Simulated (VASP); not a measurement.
# RbGe (I4mm) in VASP: further runs

RbGe is run at these levels: r2SCAN; tasks: single point, relaxation of the atoms.

Everything below comes from runs of VASP 6.6.1. Logs are shortened: lines on timing, memory, paths and dates and some standing lists are left out, and cuts for length are marked.

## Step 1: The cell of the first run

The typed cell holds 2 atoms: a = 5.081 Å, b = 5.081 Å, c = 5.081 Å, α = 60.00°, β = 60.00°, γ = 60.00°.

## Step 2: Single point, r2SCAN

POSCAR

```
RbGe
1.0
    0.0000000000      3.5930700000      3.5930700000
    3.5930700000      0.0000000000      3.5930700000
    3.5930700000      3.5930700000      0.0000000000
Rb Ge
1 1
Direct
   -0.0034040957      0.0034040957      0.0034040957
    0.4964440957      0.5035559043      0.5035559043
```

INCAR.step1

```
PREC = Accurate
ENCUT = 520
ISMEAR = -1
SIGMA = 0.1
LREAL = F
LASPH = T
NELM = 60
NBANDS = 18
GGA = PE
ALGO = Normal
EDIFF = 1E-4
LWAVE = T
LCHARG = F
```

INCAR.step2

```
PREC = Accurate
ENCUT = 520
EDIFF = 1E-7
ISMEAR = -1
SIGMA = 0.1
LREAL = F
LASPH = T
NELM = 60
ALGO = Normal
ISIF = 2
LWAVE = F
LCHARG = F
METAGGA = R2SCAN
LMIXTAU = T
NBANDS = 18
ISTART = 1
```

KPOINTS

```
regular mesh
0
Gamma
  4 4 4
```

Potentials or basis: VASP PAW PBE potentials, release 64 (Rb_sv, Ge_d).

Run with:

```bash
cat potpaw_PBE.64/Rb_sv/POTCAR potpaw_PBE.64/Ge_d/POTCAR > POTCAR
cp INCAR.step1 INCAR
mpirun -np 1 vasp_std > vasp.out
cp INCAR.step2 INCAR
mpirun -np 1 vasp_std > vasp.out
```

OUTCAR:

```text
PREC = Accurate
   ENCUT = 520
   EDIFF = 1E-7
   ISMEAR = -1
   LREAL = F
   LASPH = T
   NELM = 60
   ISIF = 2
   METAGGA = R2SCAN
   ISTART = 1

 ion  position               nearest neighbor table
   1  0.997  0.003  0.003-   2 3.59   2 3.59   2 3.59   2 3.59   2 3.59   2 3.59
   2  0.496  0.504  0.504-   1 3.59   1 3.59   1 3.59   1 3.59   1 3.59   1 3.59

  LATTYP: Found a face centered cubic cell.
 ALAT       =     7.1861400000

  Lattice vectors:

 A1 = (   0.0000000000,   3.5930700000,   3.5930700000)
 A2 = (   3.5930700000,   0.0000000000,   3.5930700000)
 A3 = (   3.5930700000,   3.5930700000,   0.0000000000)

Analysis of symmetry for initial positions (statically):
=====================================================================
 Subroutine PRICEL returns:
 Original cell was already a primitive cell.

 Routine SETGRP: Setting up the symmetry group for a
 face centered cubic supercell.

 Subroutine GETGRP returns: Found  8 space group operations
 (whereof  8 operations were pure point group operations)
 out of a pool of 48 trial point group operations.

The static configuration has the point symmetry C_4v.

Analysis of symmetry for dynamics (positions and initial velocities):
=====================================================================
 Subroutine PRICEL returns:
 Original cell was already a primitive cell.

 Routine SETGRP: Setting up the symmetry group for a
 face centered cubic supercell.

 Subroutine GETGRP returns: Found  8 space group operations
 (whereof  8 operations were pure point group operations)
 out of a pool of 48 trial point group operations.

The dynamic configuration has the point symmetry C_4v.

 Subroutine INISYM returns: Found  8 space group operations
 (whereof  8 operations are pure point group operations),
 and found     1 'primitive' translations

----------------------------------------------------------------------------------------

                                     Primitive cell

  volume of cell :      92.7742

  direct lattice vectors                    reciprocal lattice vectors
     0.000000000  3.593070000  3.593070000    -0.139156766  0.139156766  0.139156766
     3.593070000  0.000000000  3.593070000     0.139156766 -0.139156766  0.139156766
     3.593070000  3.593070000  0.000000000     0.139156766  0.139156766 -0.139156766

  length of vectors
     5.081368325  5.081368325  5.081368325     0.241026588  0.241026588  0.241026588

  position of ions in fractional coordinates (direct lattice)
     0.996595904  0.003404096  0.003404096
     0.496444096  0.503555904  0.503555904

  ion indices of the primitive-cell ions
   primitive index   ion index
                 1           1
                 2           2

----------------------------------------------------------------------------------------

 KPOINTS: regular mesh

Automatic generation of k-mesh.
 Grid dimensions read from file:
 generate k-points for:    4    4    4

 Generating k-lattice:

  Cartesian coordinates                     Fractional coordinates (reciprocal lattice)
    -0.034789191  0.034789191  0.034789191     0.250000000  0.000000000  0.000000000
     0.034789191 -0.034789191  0.034789191     0.000000000  0.250000000  0.000000000
     0.034789191  0.034789191 -0.034789191     0.000000000  0.000000000  0.250000000

  Length of vectors
     0.060256647  0.060256647  0.060256647

  Shift w.r.t. Gamma in fractional coordinates (k-lattice)
     0.000000000  0.000000000  0.000000000

 Subroutine IBZKPT returns following result:
 ===========================================

 Found     13 irreducible k-points:

 Following reciprocal coordinates:
            Coordinates               Weight
  0.000000  0.000000  0.000000      1.000000
  0.250000  0.000000  0.000000      8.000000
  0.500000  0.000000  0.000000      4.000000
  0.250000  0.250000  0.000000      4.000000
  0.000000  0.250000  0.250000      2.000000
  0.500000  0.250000  0.000000     16.000000
  0.000000  0.500000  0.250000      8.000000
 -0.250000  0.250000  0.000000      8.000000
  0.000000 -0.250000  0.250000      4.000000
  0.500000  0.500000  0.000000      2.000000
  0.000000  0.500000  0.500000      1.000000
 -0.250000  0.500000  0.250000      4.000000
  0.500000  0.250000 -0.250000      2.000000
   k-points           NKPTS =     13   k-points in BZ     NKDIM =     13   number of bands    NBANDS=     18
   number of dos      NEDOS =    301   number of ions     NIONS =      2
   total plane-waves  NPLWV =  64000
   dimension x,y,z NGX =    40 NGY =   40 NGZ =   40
   dimension x,y,z NGXF=    80 NGYF=   80 NGZF=   80
   ions per type =               1   1
   NGX,Y,Z   is equivalent  to a cutoff of  13.09, 13.09, 13.09 a.u.
   NGXF,Y,Z  is equivalent  to a cutoff of  26.17, 26.17, 26.17 a.u.
 SYSTEM =  unknown system
   PREC   = accura    normal or accurate (medium, high low for compatibility)
   ISTART =      1    job   : 0-new  1-cont  2-samecut
   ICHARG =      0    charge: 1-file 2-atom 10-const
   ISPIN  =      1    spin polarized calculation?
   LNONCOLLINEAR =      F non collinear calculations
   LSORBIT =      F    spin-orbit coupling
   LASPH  =      T    aspherical Exc in radial PAW
   ENCUT  =  520.0 eV  38.22 Ry    6.18 a.u.   9.45  9.45  9.45*2*pi/ulx,y,z
   NELM   =     60;   NELMIN=  2; NELMDL=  0     # of ELM steps
   EDIFF  = 0.1E-06   stopping-criterion for ELM
   LREAL  =      F    real-space projection
   EDIFFG = 0.1E-05   stopping-criterion for IOM
   NSW    =      0    number of steps for IOM
   IBRION =     -1    ionic relax: 0-MD 1-quasi-New 2-CG
   NFREE  =      0    steps in history (QN), initial steepest desc. (CG)
   ISIF   =      2    stress and relaxation
   ISYM   =      2    0-nonsym 1-usesym 2-fastsym
   POTIM  = 0.5000    time-step for ionic-motion
   TEBEG  =    0.0;   TEEND  =   0.0 temperature during run
   PSTRESS=    0.0 pullay stress
   NELECT =      23.0000    total number of electrons
   NUPDOWN=      -1.0000    fix difference up-down
   EMIN   =  10.00;   EMAX   =-10.00  energy-range for DOS
   EFERMI =   0.00;   METHOD = LEGACY
   ISMEAR =    -1;   SIGMA  =   0.10  broadening in eV -4-tet -1-fermi 0-gaus
   EFERMI_NEDOS =   21; number of points for ismear=-14 and -15
   IALGO  =     38    algorithm
   IMIX   =      4    mixing-type and parameters
     AMIX     =   0.40;   BMIX     =  1.00
     AMIX_MAG =   1.60;   BMIX_MAG =  1.00
  volume/ion in A,a.u.               =      46.39       313.04
  Fermi-wavevector in a.u.,A,eV,Ry     =   1.028431  1.943453 14.390474  1.057670
  Thomas-Fermi vector in A             =   2.162427
   LORBIT       =      0    0 simple, 1 ext, 2 COOP (PROOUT), +10 PAW based schemes
   METAGGA = R2SCAN    functional components
   LHFCALC =     F    Hartree Fock is set to
   AEXX    =    0.0000 exact exchange contribution
   IVDW    =     0    specifies the selected vdW correction
   LEPSILON=     F    determine dielectric tensor
   LRPA    =     F    only Hartree local field effects (RPA)
 non-spin polarized calculation
  energy-cutoff  :      520.00
  volume of cell :       92.77
 maximum number of plane-waves:      2525
 NGX is ok and might be reduce to    40
   NGX = 19   NGY = 19   NGZ = 19

 number of electron      22.9999999 magnetization

 Free energy of the ion-electron system (eV)
  ---------------------------------------------------
  ext. energy  EPLUGINS =         0.00000000
  ---------------------------------------------------
  free energy    TOTEN  =       -25.96667227 eV

  energy without entropy =      -25.83355527  energy(sigma->0) =      -25.90011377

 E-fermi :   0.2316     XC(G=0):  -7.6340

 val. band max:        0.1854341155   @ k =   0.0000   0.5000   0.2500
 cond. band min:       0.2663656294   @ k =  -0.2500   0.2500   0.0000
 fundamental gap:      0.0809315139
 Fermi energy:         0.2316260255

 k-point     1 :       0.0000    0.0000    0.0000
  band No.  band energies     occupation
      1     -27.7206      2.00000
      2     -25.0405      2.00000
      3     -25.0405      2.00000
      4     -25.0362      2.00000
      5     -25.0362      2.00000
      6     -25.0362      2.00000
[... 10 lines left out ...]
     17       5.0119      0.00000
     18       6.1364      0.00000

 k-point     2 :       0.2500    0.0000    0.0000
  band No.  band energies     occupation
      1     -27.7183      2.00000
      2     -25.0406      2.00000
      3     -25.0406      2.00000
      4     -25.0362      2.00000
      5     -25.0361      2.00000
      6     -25.0361      2.00000
[... 10 lines left out ...]
     17       5.7659      0.00000
     18       7.2224      0.00000

 k-point     3 :       0.5000    0.0000    0.0000
  band No.  band energies     occupation
      1     -27.7160      2.00000
      2     -25.0406      2.00000
      3     -25.0406      2.00000
      4     -25.0361      2.00000
      5     -25.0360      2.00000
      6     -25.0360      2.00000
[... 10 lines left out ...]
     17       7.5110      0.00000
     18       7.6089      0.00000

 k-point     4 :       0.2500    0.2500    0.0000
  band No.  band energies     occupation
      1     -27.7177      2.00000
      2     -25.0405      2.00000
      3     -25.0405      2.00000
      4     -25.0363      2.00000
      5     -25.0360      2.00000
      6     -25.0360      2.00000
[... 10 lines left out ...]
     17       6.7544      0.00000
     18       6.7544      0.00000

 k-point     5 :       0.0000    0.2500    0.2500
  band No.  band energies     occupation
      1     -27.7177      2.00000
      2     -25.0405      2.00000
      3     -25.0405      2.00000
      4     -25.0363      2.00000
      5     -25.0360      2.00000
      6     -25.0360      2.00000
[... 10 lines left out ...]
     17       6.7544      0.00000
     18       6.7544      0.00000

 k-point     6 :       0.5000    0.2500    0.0000
  band No.  band energies     occupation
      1     -27.7155      2.00000
      2     -25.0405      2.00000
      3     -25.0403      2.00000
      4     -25.0362      2.00000
      5     -25.0360      2.00000
      6     -25.0359      2.00000
[... 10 lines left out ...]
     17       7.6052      0.00000
     18       7.8088      0.00000

 k-point     7 :       0.0000    0.5000    0.2500
  band No.  band energies     occupation
      1     -27.7155      2.00000
      2     -25.0405      2.00000
      3     -25.0403      2.00000
      4     -25.0362      2.00000
      5     -25.0360      2.00000
      6     -25.0359      2.00000
[... 10 lines left out ...]
     17       7.6052      0.00000
     18       7.8094      0.00000

 k-point     8 :      -0.2500    0.2500    0.0000
  band No.  band energies     occupation
      1     -27.7161      2.00000
      2     -25.0406      2.00000
      3     -25.0404      2.00000
      4     -25.0361      2.00000
      5     -25.0361      2.00000
      6     -25.0360      2.00000
[... 10 lines left out ...]
     17       6.4724      0.00000
     18       7.5715      0.00000

 k-point     9 :       0.0000   -0.2500    0.2500
  band No.  band energies     occupation
      1     -27.7161      2.00000
      2     -25.0406      2.00000
      3     -25.0404      2.00000
      4     -25.0361      2.00000
      5     -25.0361      2.00000
      6     -25.0360      2.00000
[... 10 lines left out ...]
     17       6.4724      0.00000
     18       7.5715      0.00000

 k-point    10 :       0.5000    0.5000    0.0000
  band No.  band energies     occupation
      1     -27.7149      2.00000
      2     -25.0404      2.00000
      3     -25.0400      2.00000
      4     -25.0363      2.00000
      5     -25.0359      2.00000
      6     -25.0359      2.00000
[... 10 lines left out ...]
     17       8.0475      0.00000
     18       8.4486      0.00000

 k-point    11 :       0.0000    0.5000    0.5000
  band No.  band energies     occupation
      1     -27.7149      2.00000
      2     -25.0404      2.00000
      3     -25.0400      2.00000
      4     -25.0363      2.00000
      5     -25.0359      2.00000
      6     -25.0359      2.00000
[... 10 lines left out ...]
     17       8.0475      0.00000
     18       8.4485      0.00000

 k-point    12 :      -0.2500    0.5000    0.2500
  band No.  band energies     occupation
      1     -27.7148      2.00000
      2     -25.0405      2.00000
      3     -25.0401      2.00000
      4     -25.0361      2.00000
      5     -25.0361      2.00000
      6     -25.0359      2.00000
[... 10 lines left out ...]
     17       7.5232      0.00000
     18       8.6218      0.00000

 k-point    13 :       0.5000    0.2500   -0.2500
  band No.  band energies     occupation
      1     -27.7148      2.00000
      2     -25.0405      2.00000
      3     -25.0401      2.00000
      4     -25.0361      2.00000
      5     -25.0361      2.00000
      6     -25.0359      2.00000
[... 10 lines left out ...]
     17       7.5232      0.00000
     18       8.5828      0.00000

------------------------ aborting loop because EDIFF is reached ----------------------------------------

  FORCE on cell =-STRESS in cart. coord.  units (eV):
  Direction    XX          YY          ZZ          XY          YZ          ZX
  --------------------------------------------------------------------------------------
  -------------------------------------------------------------------------------------
  Total       -0.1161825     -0.1160265     -0.1160265     -0.0000000      0.0000000      0.0000000
  in kB       -2.0064305     -2.0037371     -2.0037371     -0.0000000      0.0000000      0.0000000
  external PRESSURE =      -2.0046349 kB  Pullay stress =       0.0000000 kB

 VOLUME and BASIS-vectors are now :
 -----------------------------------------------------------------------------
  energy-cutoff  :      520.00
  volume of cell :       92.77
      direct lattice vectors                 reciprocal lattice vectors
     0.000000000  3.593070000  3.593070000    -0.139156766  0.139156766  0.139156766
     3.593070000  0.000000000  3.593070000     0.139156766 -0.139156766  0.139156766
     3.593070000  3.593070000  0.000000000     0.139156766  0.139156766 -0.139156766

 POSITION                                       TOTAL-FORCE (eV/Angst)
 -----------------------------------------------------------------------------------
      0.02446      3.59307      3.59307         0.000588      0.000000      0.000000
      3.61862      3.59307      3.59307        -0.000588      0.000000      0.000000
 -----------------------------------------------------------------------------------
    total drift:                                0.001237     -0.000001     -0.000001

  FREE ENERGIE OF THE ION-ELECTRON SYSTEM (eV)
  ---------------------------------------------------
  free  energy   TOTEN  =       -25.9666722727 eV

  energy  without entropy=      -25.8335552726  energy(sigma->0) =      -25.90011377
```

It took 2.8 min on 1 thread of Oxide Virtual Turin-like, shared host; peak memory 0.23 GiB.

Results:

| Item | Value |
| --- | --- |
| Free energy | -25.9667 eV |
| Pressure | -0.2 GPa |
| Band gap on the k mesh | zero (an odd number of electrons rules out a gap without spin polarisation) |

Caveat: the k points lie up to 0.38 Å⁻¹ apart, too coarse for converged energies and pressures of a metal; the PAW data sets were made with another functional, which shifts forces and pressure a little.

## Step 3: Relaxation of the atoms, r2SCAN

POSCAR

```
RbGe
1.0
    0.0000000000      3.5930700000      3.5930700000
    3.5930700000      0.0000000000      3.5930700000
    3.5930700000      3.5930700000      0.0000000000
Rb Ge
1 1
Direct
    0.0000000000      0.0000000000      0.0000000000
    0.4930400000      0.5069600000      0.5069600000
```

INCAR.step1

```
SYSTEM = RbGe
ALGO = Normal
EDIFF = 1E-4
ENCUT = 520
GGA = PE
ISMEAR = -1
LASPH = .True.
LCHARG = .False.
LREAL = .False.
LWAVE = .True.
NELM = 100
PREC = Accurate
SIGMA = 0.1
```

INCAR.step2

```
SYSTEM = RbGe
ALGO = Normal
EDIFF = 1E-6
EDIFFG = -0.01
ENCUT = 520
IBRION = 2
ISIF = 2
ISMEAR = -1
ISTART = 1
LASPH = .True.
LCHARG = .False.
LMIXTAU = .True.
LREAL = .False.
LWAVE = .False.
METAGGA = R2SCAN
NELM = 100
NSW = 80
PREC = Accurate
SIGMA = 0.1
```

KPOINTS

```
k-points
0
Gamma
  4 4 4
  0 0 0
```

Potentials or basis: VASP PAW PBE potentials, release 64 (Rb_sv, Ge_d).

Run with:

```bash
cat potpaw_PBE.64/Rb_sv/POTCAR potpaw_PBE.64/Ge_d/POTCAR > POTCAR
cp INCAR.step1 INCAR
mpirun -np 1 vasp_std > vasp.out
cp INCAR.step2 INCAR
mpirun -np 1 vasp_std > vasp.out
```

It took 6.7 min on 1 thread of Oxide Virtual Turin-like, shared host; peak memory 0.23 GiB.

It converged, with:

* Free energy: -25.9666 eV
* Energy gained by relaxing: 0.7 meV/atom
* Ionic steps: 4
* Pressure after relaxing: -0.2 GPa
* Largest force after relaxing: 0.009 eV/Å
* Band gap on the k mesh: zero (an odd number of electrons rules out a gap without spin polarisation)

Forces on the atoms (eV/Å):
```
Rb  -0.009  0.000  0.000
Ge   0.009  0.000  0.000
```

Step by step:
| step | energy change (eV) | largest force (eV/Å) | pressure (GPa) |
| --- | --- | --- | --- |
| 1 | 0.0000 | 0.0601 | -0.20 |
| 2 | -0.0003 | 0.0526 | -0.20 |
| 3 | -0.0011 | 0.0308 | -0.20 |
| 4 | -0.0014 | 0.0094 | -0.20 |

Final structure:
```xyz
2
Lattice="0.0000 3.5931 3.5931 3.5931 0.0000 3.5931 3.5931 3.5931 0.0000" Properties=species:S:1:pos:R:3 pbc="T T T"
Rb    0.0290    3.5931    3.5931
Ge    3.6141    3.5931    3.5931
```

Levels at points of the mesh, in eV from the Fermi level:
| k point | band 9 | band 10 | band 11 | band 12 | band 13 | band 14 |
| --- | --- | --- | --- | --- | --- | --- |
| (0.00, 0.00, 0.00) | -11.50 | -8.07 | 0.94 | 0.94 | 0.94 | 3.18 |
| (0.50, 0.00, 0.00) | -11.51 | -7.53 | -1.31 | 0.21 | 0.21 | 4.37 |
| (0.50, 0.50, 0.00) | -11.55 | -7.74 | -0.61 | 0.39 | 0.39 | 3.01 |
| (0.00, 0.50, 0.50) | -11.55 | -7.74 | -0.61 | 0.39 | 0.39 | 3.01 |

Caveat: the k points lie up to 0.38 Å⁻¹ apart, too coarse for converged energies and pressures of a metal; the PAW data sets were made with another functional, which shifts forces and pressure a little.

The gap in the log of VASP goes by the Fermi energy; the results here count the filled bands.